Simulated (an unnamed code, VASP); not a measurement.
# B (Boron): VASP beside the unnamed code, part 2 of 2

Wanted: the spread between two codes on one cell, functional and k mesh.

VASP 6.6.1 and the unnamed code.

So far. Step 2 (unnamed code: single point, PBEsol): The run ends at a pressure of -5.22 GPa, with forces up to 0.22 eV/Å. Step 3 (VASP: single point, PBEsol): The run ends at a pressure of -4.73 GPa, with forces up to 0.22 eV/Å.

## 6. VASP: relaxation, r2SCAN

Level of this step: r2SCAN; plane waves and PAW (B) (VASP).

This run makes the geometry at which the two programs are then compared. The cell compared in this pair holds 86.74 Å³, against 87.83 Å³ for the pair before.

The input, INCAR:

```
SYSTEM = B
PREC = Accurate
ENCUT = 520
EDIFF = 1E-07
NELM = 100
ISMEAR = 0
SIGMA = 0.03
LREAL = .FALSE.
ALGO = Normal
METAGGA = R2SCAN
LASPH = .TRUE.
NBANDS = 30
LORBIT = 11
LWAVE = .FALSE.
LCHARG = .FALSE.
KPAR = 16
IBRION = 2
NSW = 50
ISIF = 3
EDIFFG = -0.005
```

The input, POSCAR:

```
B
1.0
    2.4589500000      1.4196754444      4.1935000000
   -2.4589500000      1.4196754444      4.1935000000
    0.0000000000     -2.8393508888      4.1935000000
B
12
Direct
    0.7788200000      0.7788200000      0.3694000000
    0.3694000000      0.7788200000      0.7788200000
    0.7788200000      0.3694000000      0.7788200000
    0.6306000000      0.2211800000      0.2211800000
    0.2211800000      0.2211800000      0.6306000000
    0.2211800000      0.6306000000      0.2211800000
    0.9898100000      0.9898100000      0.3463900000
    0.3463900000      0.9898100000      0.9898100000
    0.9898100000      0.3463900000      0.9898100000
    0.6536100000      0.0101900000      0.0101900000
    0.0101900000      0.0101900000      0.6536100000
    0.0101900000      0.6536100000      0.0101900000
```

The input, KPOINTS:

```
Automatic mesh
0
Gamma
8 8 8
0 0 0
```

The projector-augmented-wave data sets are B (PBE family, release 64).

On the command line:

```
mpirun -np 16 vasp_std
```

Numbers of over 12 decimals in the logs are rounded to 6 here.

Log:

```text
[banner, memory and clock lines left out]
running   16 mpi-ranks, on    1 nodes
[...]
[... a notice as in an earlier step ...]

 [... a notice as in an earlier step ...]

 LDA part: xc-table for (None), standard interpolation
 POSCAR, INCAR and KPOINTS ok, starting setup
[...]
entering main loop
       N       E                     dE             d eps       ncg     rms          rms(c)
DAV:   1     0.648569211283E+02    0.64857E+02   -0.17201E+04  3900   0.114E+03
DAV:   2    -0.915374609620E+02   -0.15639E+03   -0.14828E+03  4866   0.222E+02
DAV:   3    -0.973709434202E+02   -0.58335E+01   -0.57824E+01  5240   0.384E+01
DAV:   4    -0.974116611291E+02   -0.40718E-01   -0.40674E-01  5122   0.336E+00
[...]
DAV:  13    -0.881121752489E+02   -0.43739E-06   -0.32769E-06  5176   0.103E-02    0.134E-03
DAV:  14    -0.881121754810E+02   -0.23205E-06   -0.25423E-07  3802   0.267E-03    0.369E-04
DAV:  15    -0.881121755776E+02   -0.96623E-07   -0.19057E-08  3072   0.824E-04
   1 F= -.88112176E+02 E0= -.88112176E+02  d E =-.881122E+02
[... from here on, the cycles between the ionic steps are left out ...]
   2 F= -.88108069E+02 E0= -.88108069E+02  d E =0.410650E-02
   3 F= -.88128240E+02 E0= -.88128240E+02  d E =-.160641E-01
   4 F= -.88128379E+02 E0= -.88128379E+02  d E =-.139485E-03
   5 F= -.88128824E+02 E0= -.88128824E+02  d E =-.584047E-03
   6 F= -.88128885E+02 E0= -.88128885E+02  d E =-.611081E-04
   7 F= -.88128891E+02 E0= -.88128891E+02  d E =-.669493E-04
[...]
reached required accuracy - stopping structural energy minimisation
```

Hardware: 16 MPI ranks of Intel Xeon Platinum 8488C (Sapphire Rapids), shared host.

From OUTCAR (step 6):

```text
  Total        0.0093535      0.0093535     -0.0012942      0.0000000      0.0000000     -0.0000000
  in kB        0.1727623      0.1727623     -0.0239045      0.0000000      0.0000000     -0.0000000
  external PRESSURE =       0.1072067 kB  Pullay stress =       0.0000000 kB

 POSITION                                       TOTAL-FORCE (eV/Angst)
 -----------------------------------------------------------------------------------
      0.00000      1.16283      8.04084        -0.000000      0.002058     -0.003525
     -1.00704     -0.58141      8.04084        -0.001783     -0.001029     -0.003525
      1.00704     -0.58141      8.04084         0.001783     -0.001029     -0.003525
      1.00704      0.58141      4.47584         0.001783      0.001029      0.003525
      0.00000     -1.16283      4.47584        -0.000000     -0.002058      0.003525
     -1.00704      0.58141      4.47584        -0.001783      0.001029      0.003525
      0.00000      1.82308      9.70412        -0.000000     -0.000235     -0.000989
     -1.57883     -0.91154      9.70412         0.000204      0.000117     -0.000989
      1.57883     -0.91154      9.70412        -0.000204      0.000117     -0.000989
      1.57883      0.91154      2.81257        -0.000204     -0.000117      0.000989
      0.00000     -1.82308      2.81257        -0.000000      0.000235      0.000989
     -1.57883      0.91154      2.81257         0.000204     -0.000117      0.000989
 -----------------------------------------------------------------------------------
    total drift:                                0.000000     -0.000000     -0.000000

  FREE ENERGIE OF THE ION-ELECTRON SYSTEM (eV)
  ---------------------------------------------------
  free  energy   TOTEN  =       -88.1288906480 eV

  energy  without entropy=      -88.1288906480  energy(sigma->0) =      -88.12889065

 reached required accuracy - stopping structural energy minimisation

[... 3 further parts left out ...]
[key lines of the parts left out:]
E-fermi :   6.0446
```

## 7. The unnamed code: single point, r2SCAN

The same cell, functional, mesh and smearing now go to the unnamed code, which takes its cutoff from its data sets.

The structure compared here is the end of the VASP relaxation.

The input, input.yaml:

```yaml
crystal:
  lattice:
    - [2.44984557, 1.414419, 4.17222744]
    - [-2.44984557, 1.414419, 4.17222744]
    - [0.0, -2.828838, 4.17222744]
  atoms:
    - { symbol: B, position: [0.77943063, 0.77943063, 0.36836861] }
    - { symbol: B, position: [0.36836861, 0.77943063, 0.77943063] }
    - { symbol: B, position: [0.77943063, 0.36836861, 0.77943063] }
    - { symbol: B, position: [0.63163139, 0.22056937, 0.22056937] }
    - { symbol: B, position: [0.22056937, 0.22056937, 0.63163139] }
    - { symbol: B, position: [0.22056937, 0.63163139, 0.22056937] }
    - { symbol: B, position: [0.99011495, 0.99011495, 0.3456538] }
    - { symbol: B, position: [0.3456538, 0.99011495, 0.99011495] }
    - { symbol: B, position: [0.99011495, 0.3456538, 0.99011495] }
    - { symbol: B, position: [0.6543462, 0.00988505, 0.00988505] }
    - { symbol: B, position: [0.00988505, 0.00988505, 0.6543462] }
    - { symbol: B, position: [0.00988505, 0.6543462, 0.00988505] }
hamiltonian:
  xc: r2scan
  pseudopotentials: { kind: paw }
kpoints:
  mp_grid: { grid: [8, 8, 8] }
scf:
  occupations: { method: gaussian, width: 0.03 }
  n_extra_bands: 7
output:
  forces: true
  stress: true
  eigenvalues: true
  write_density: true
  write_potential: true
  elf: true
  volumetric_format: npy
```

On the command line:

```
dft run input.yaml --threads 4 --pin off --max-ram 9216MiB --backend cpu --events-out ev --progress --plain --runs-dir out
```

Log:

```text
[...]
Crystal: 12 atoms, lattice volume = 86.743 Å³
Basis set: ecut = 500 eV, 2193 PW (Γ), exchange–correlation on 160×160×160 points (64 copies of the dense FFT grid, shifted against one another)
Bands: 25, of which v1, the nominal top of the filled ones, is band 18 counted from 1 (17 counted from 0)
Symmetry: 12 space group operations
[...]
k-points: 65 of 512
[...]
k-point 0: bands = [... 14 lower, 7.6896, 8.1644, 8.1644, 8.7048, 10.7517, 13.9853, 13.9853, 14.1909, ... 3 higher]
  k-point 1: bands = [... 14 lower, 7.5218, 7.9015, 7.9713, 8.3849, 10.8925, 13.1224, 13.4564, 14.7995, ... 3 higher]
  k-point 2: bands = [... 14 lower, 6.6400, 6.8203, 7.4622, 8.3617, 11.3074, 12.6791, 13.3021, 14.4100, ... 3 higher]
  k-point 64: bands = [... 14 lower, 6.0005, 7.1636, 7.1636, 9.0881, 11.9656, 12.0878, 12.0878, 14.3954, ... 3 higher]
[key lines of the parts left out:]
SCF converged after 7 iterations
Free energy (F): -1878.647947 eV
Fermi energy:    9.901858 eV
P = ⅓ Tr σ = -0.2105 GPa (-2.105 kbar)
```

Run time: 7.1 s. Hardware: 4 threads of Arm Neoverse V2, shared host; peak memory 0.73 GiB.

The run ends at a pressure of -0.21 GPa, with forces up to 0.022 eV/Å.

## 8. Differences

What differs besides the data sets and the points named for the pairs above, as far as they apply: VASP keeps PBE cores, the unnamed code makes them for the functional; the cutoff is 500 eV in the unnamed code and 520 eV in VASP. Total energies have different zeros and are not compared.

Compared:

```
              quantity  unnamed  VASP  difference
        pressure (GPa)   -0.21   0.01       -0.22
gap on the k mesh (eV)   1.628  1.629      -0.001
```

At this near-relaxed geometry the largest component of a force difference is 20 meV/Å.

## 9. VASP: single point, PBE

A single point gives forces, pressure and levels at one fixed geometry, so differences don't come from the geometry; what else differs is listed under the comparison. The cell compared in this pair holds 86.92 Å³, against 86.74 Å³ for the pair before.

The input asks for a relaxation, which ended at its first step since no free force or stress exceeded the threshold; so it serves as a single point.

INCAR: that of step 6 with these lines changed.

```diff
@@ -9,4 +9,3 @@
 ALGO = Normal
-METAGGA = R2SCAN
-LASPH = .TRUE.
+GGA = PE
 NBANDS = 30
@@ -20 +19,2 @@
 EDIFFG = -0.005
+LASPH = .TRUE.
```

The input, POSCAR:

```
B
1.0
    2.4494551747      1.4141936044      4.1822532707
   -2.4494551747      1.4141936044      4.1822532707
    0.0000000000     -2.8283872089      4.1822532707
B
12
Direct
    0.7789152686      0.7789152686      0.3694582218
    0.3694582218      0.7789152686      0.7789152686
    0.7789152686      0.3694582218      0.7789152686
    0.6305417782      0.2210847314      0.2210847314
    0.2210847314      0.2210847314      0.6305417782
    0.2210847314      0.6305417782      0.2210847314
    0.9897083315      0.9897083315      0.3459812484
    0.3459812484      0.9897083315      0.9897083315
    0.9897083315      0.3459812484      0.9897083315
    0.6540187516      0.0102916685      0.0102916685
    0.0102916685      0.0102916685      0.6540187516
    0.0102916685      0.6540187516      0.0102916685
```

KPOINTS is that of step 6.

On the command line:

```
mpirun -np 16 vasp_std
```

Log:

```text
[banner, memory and clock lines left out]
running   16 mpi-ranks, on    1 nodes
[...]
[... a notice as in an earlier step ...]

 LDA part: xc-table for (Slater+PW92), standard interpolation
 POSCAR, INCAR and KPOINTS ok, starting setup
[...]
entering main loop
       N       E                     dE             d eps       ncg     rms          rms(c)
DAV:   1     0.732739971027E+02    0.73274E+02   -0.16688E+04  3900   0.110E+03
DAV:   2    -0.793673343503E+02   -0.15264E+03   -0.14499E+03  4870   0.219E+02
DAV:   3    -0.850261025073E+02   -0.56588E+01   -0.56088E+01  5202   0.374E+01
DAV:   4    -0.850675312113E+02   -0.41429E-01   -0.41382E-01  5112   0.332E+00
[...]
DAV:  13    -0.804585734048E+02   -0.67044E-05   -0.19406E-05  4720   0.217E-02    0.239E-03
DAV:  14    -0.804585737054E+02   -0.30051E-06   -0.11275E-06  4932   0.531E-03    0.105E-03
DAV:  15    -0.804585737433E+02   -0.37933E-07   -0.20672E-07  3840   0.256E-03
   1 F= -.80458574E+02 E0= -.80458574E+02  d E =-.804586E+02
[...]
reached required accuracy - stopping structural energy minimisation
```

From OUTCAR (step 9):

```text
  Total       -0.0005721     -0.0005721      0.0071877      0.0000000     -0.0000000      0.0000000
  in kB       -0.0105442     -0.0105442      0.1324835      0.0000000     -0.0000000      0.0000000
  external PRESSURE =       0.0371317 kB  Pullay stress =       0.0000000 kB

 POSITION                                       TOTAL-FORCE (eV/Angst)
 -----------------------------------------------------------------------------------
      0.00000      1.15810      8.06041         0.000000     -0.000200      0.000449
     -1.00295     -0.57905      8.06041         0.000174      0.000100      0.000449
      1.00295     -0.57905      8.06041        -0.000174      0.000100      0.000449
      1.00295      0.57905      4.48635        -0.000174     -0.000100     -0.000449
      0.00000     -1.15810      4.48635         0.000000      0.000200     -0.000449
     -1.00295      0.57905      4.48635         0.000174     -0.000100     -0.000449
      0.00000      1.82071      9.72540         0.000000     -0.000480      0.000383
     -1.57678     -0.91035      9.72540         0.000416      0.000240      0.000383
      1.57678     -0.91035      9.72540        -0.000416      0.000240      0.000383
      1.57678      0.91035      2.82136        -0.000416     -0.000240     -0.000383
      0.00000     -1.82071      2.82136         0.000000      0.000480     -0.000383
     -1.57678      0.91035      2.82136         0.000416     -0.000240     -0.000383
 -----------------------------------------------------------------------------------
    total drift:                                0.000000      0.000000     -0.000000

  FREE ENERGIE OF THE ION-ELECTRON SYSTEM (eV)
  ---------------------------------------------------
  free  energy   TOTEN  =       -80.4585737433 eV

  energy  without entropy=      -80.4585737433  energy(sigma->0) =      -80.45857374

[... 2 parts as in an earlier step ...]

[... 2 further parts left out ...]
[key lines of the parts left out:]
E-fermi :   6.0438
```

## 10. The unnamed code: single point, PBE

The same cell, functional, mesh and smearing now go to the unnamed code, which takes its cutoff from its data sets.

The input, input.yaml:

```yaml
crystal:
  lattice:
    - [2.44945517, 1.4141936, 4.18225327]
    - [-2.44945517, 1.4141936, 4.18225327]
    - [0.0, -2.82838721, 4.18225327]
  atoms:
    - { symbol: B, position: [0.77891527, 0.77891527, 0.36945822] }
    - { symbol: B, position: [0.36945822, 0.77891527, 0.77891527] }
    - { symbol: B, position: [0.77891527, 0.36945822, 0.77891527] }
    - { symbol: B, position: [0.63054178, 0.22108473, 0.22108473] }
    - { symbol: B, position: [0.22108473, 0.22108473, 0.63054178] }
    - { symbol: B, position: [0.22108473, 0.63054178, 0.22108473] }
    - { symbol: B, position: [0.98970833, 0.98970833, 0.34598125] }
    - { symbol: B, position: [0.34598125, 0.98970833, 0.98970833] }
    - { symbol: B, position: [0.98970833, 0.34598125, 0.98970833] }
    - { symbol: B, position: [0.65401875, 0.01029167, 0.01029167] }
    - { symbol: B, position: [0.01029167, 0.01029167, 0.65401875] }
    - { symbol: B, position: [0.01029167, 0.65401875, 0.01029167] }
hamiltonian:
  xc: pbe
  pseudopotentials: { kind: paw }
kpoints:
  mp_grid: { grid: [8, 8, 8] }
scf:
  occupations: { method: gaussian, width: 0.03 }
  n_extra_bands: 7
output:
  forces: true
  stress: true
  eigenvalues: true
  write_density: true
  write_potential: true
  elf: true
  volumetric_format: npy
```

On the command line:

```
dft run input.yaml --threads 4 --pin off --max-ram 9216MiB --backend cpu --events-out ev --progress --plain --runs-dir out
```

Log:

```text
[...]
Crystal: 12 atoms, lattice volume = 86.924 Å³
Basis set: ecut = 420 eV, 1693 PW (Γ), exchange–correlation on 72×72×72 points (8 copies of the dense FFT grid, shifted against one another)
Bands: 25, of which v1, the nominal top of the filled ones, is band 18 counted from 1 (17 counted from 0)
Symmetry: 12 space group operations
[...]
k-points: 65 of 512
[...]
k-point 0: bands = [... 14 lower, 7.7038, 8.2393, 8.2393, 8.7289, 10.5827, 13.6180, 13.6180, 13.8084, ... 3 higher]
  k-point 1: bands = [... 14 lower, 7.5756, 7.9777, 8.0552, 8.4268, 10.7156, 12.8209, 13.1387, 14.3546, ... 3 higher]
  k-point 2: bands = [... 14 lower, 6.8043, 6.9548, 7.5395, 8.4214, 11.1063, 12.4059, 12.9975, 14.0025, ... 3 higher]
  k-point 64: bands = [... 14 lower, 6.0945, 7.2081, 7.2081, 9.0841, 11.7022, 11.8647, 11.8647, 13.9945, ... 3 higher]
[key lines of the parts left out:]
SCF converged after 7 iterations
Free energy (F): -1870.972419 eV
Fermi energy:    9.816632 eV
P = ⅓ Tr σ = -0.0741 GPa (-0.741 kbar)
```

Elapsed: 3.2 s, on 4 threads; peak memory 0.44 GiB.

The run ends at a pressure of -0.07 GPa, with forces up to 0.012 eV/Å.

## 11. Differences

What differs besides the data sets and the points named for the pairs above, as far as they apply: the cutoff is 420 eV in the unnamed code and 520 eV in VASP. Total energies have different zeros and are not compared.

Compared:

```
              quantity  unnamed  VASP  difference
        pressure (GPa)   -0.07   0.00       -0.08
gap on the k mesh (eV)   1.466  1.464      +0.002
```

At this near-relaxed geometry the largest component of a force difference is 12 meV/Å. The unnamed code's pressure holds a Pulay correction of 0.37 GPa; VASP's holds none.

## 12. Summary of results

| Item | Value |
| --- | --- |
| r.m.s. force difference (single point, PBEsol) | 16 meV/Å |
| difference in gap on the k mesh (single point, r2SCAN) | -7.8e-4 eV |
| r.m.s. force difference (single point, r2SCAN) | 11 meV/Å |
| difference in gap on the k mesh (single point, PBE) | 0.0020 eV |
| r.m.s. force difference (single point, PBE) | 7.1 meV/Å |

**Reading.** The r.m.s. force difference is 16 meV/Å (single point, PBEsol), beyond the 12 meV/Å picked in this series as the mark of a large difference. For single point, PBEsol: with norm-conserving potentials (cutoff 1034 eV) the r.m.s. force difference shrinks in size, from 16 to 1.5 meV/Å. The all-electron run, which needs no data set, lies 17 meV/Å from VASP, against 16 for the unnamed code's PAW result. 1 further run on this material is not shown. How closely two codes agree says nothing of how well the functional describes the real material.

[Lines on the potential files, build, host, timing and source positions are cut from VASP's logs without a mark.]

[Logs are printed without paths, hosts, clocks, repeated set-up lines and the standing remarks that a program may print on its own settings, such as how far it seeks lower states.]

[Hosts, paths, dates, database ids (printed as entryN), source tags and the programs' standing remarks are cut or masked in the printed files.]
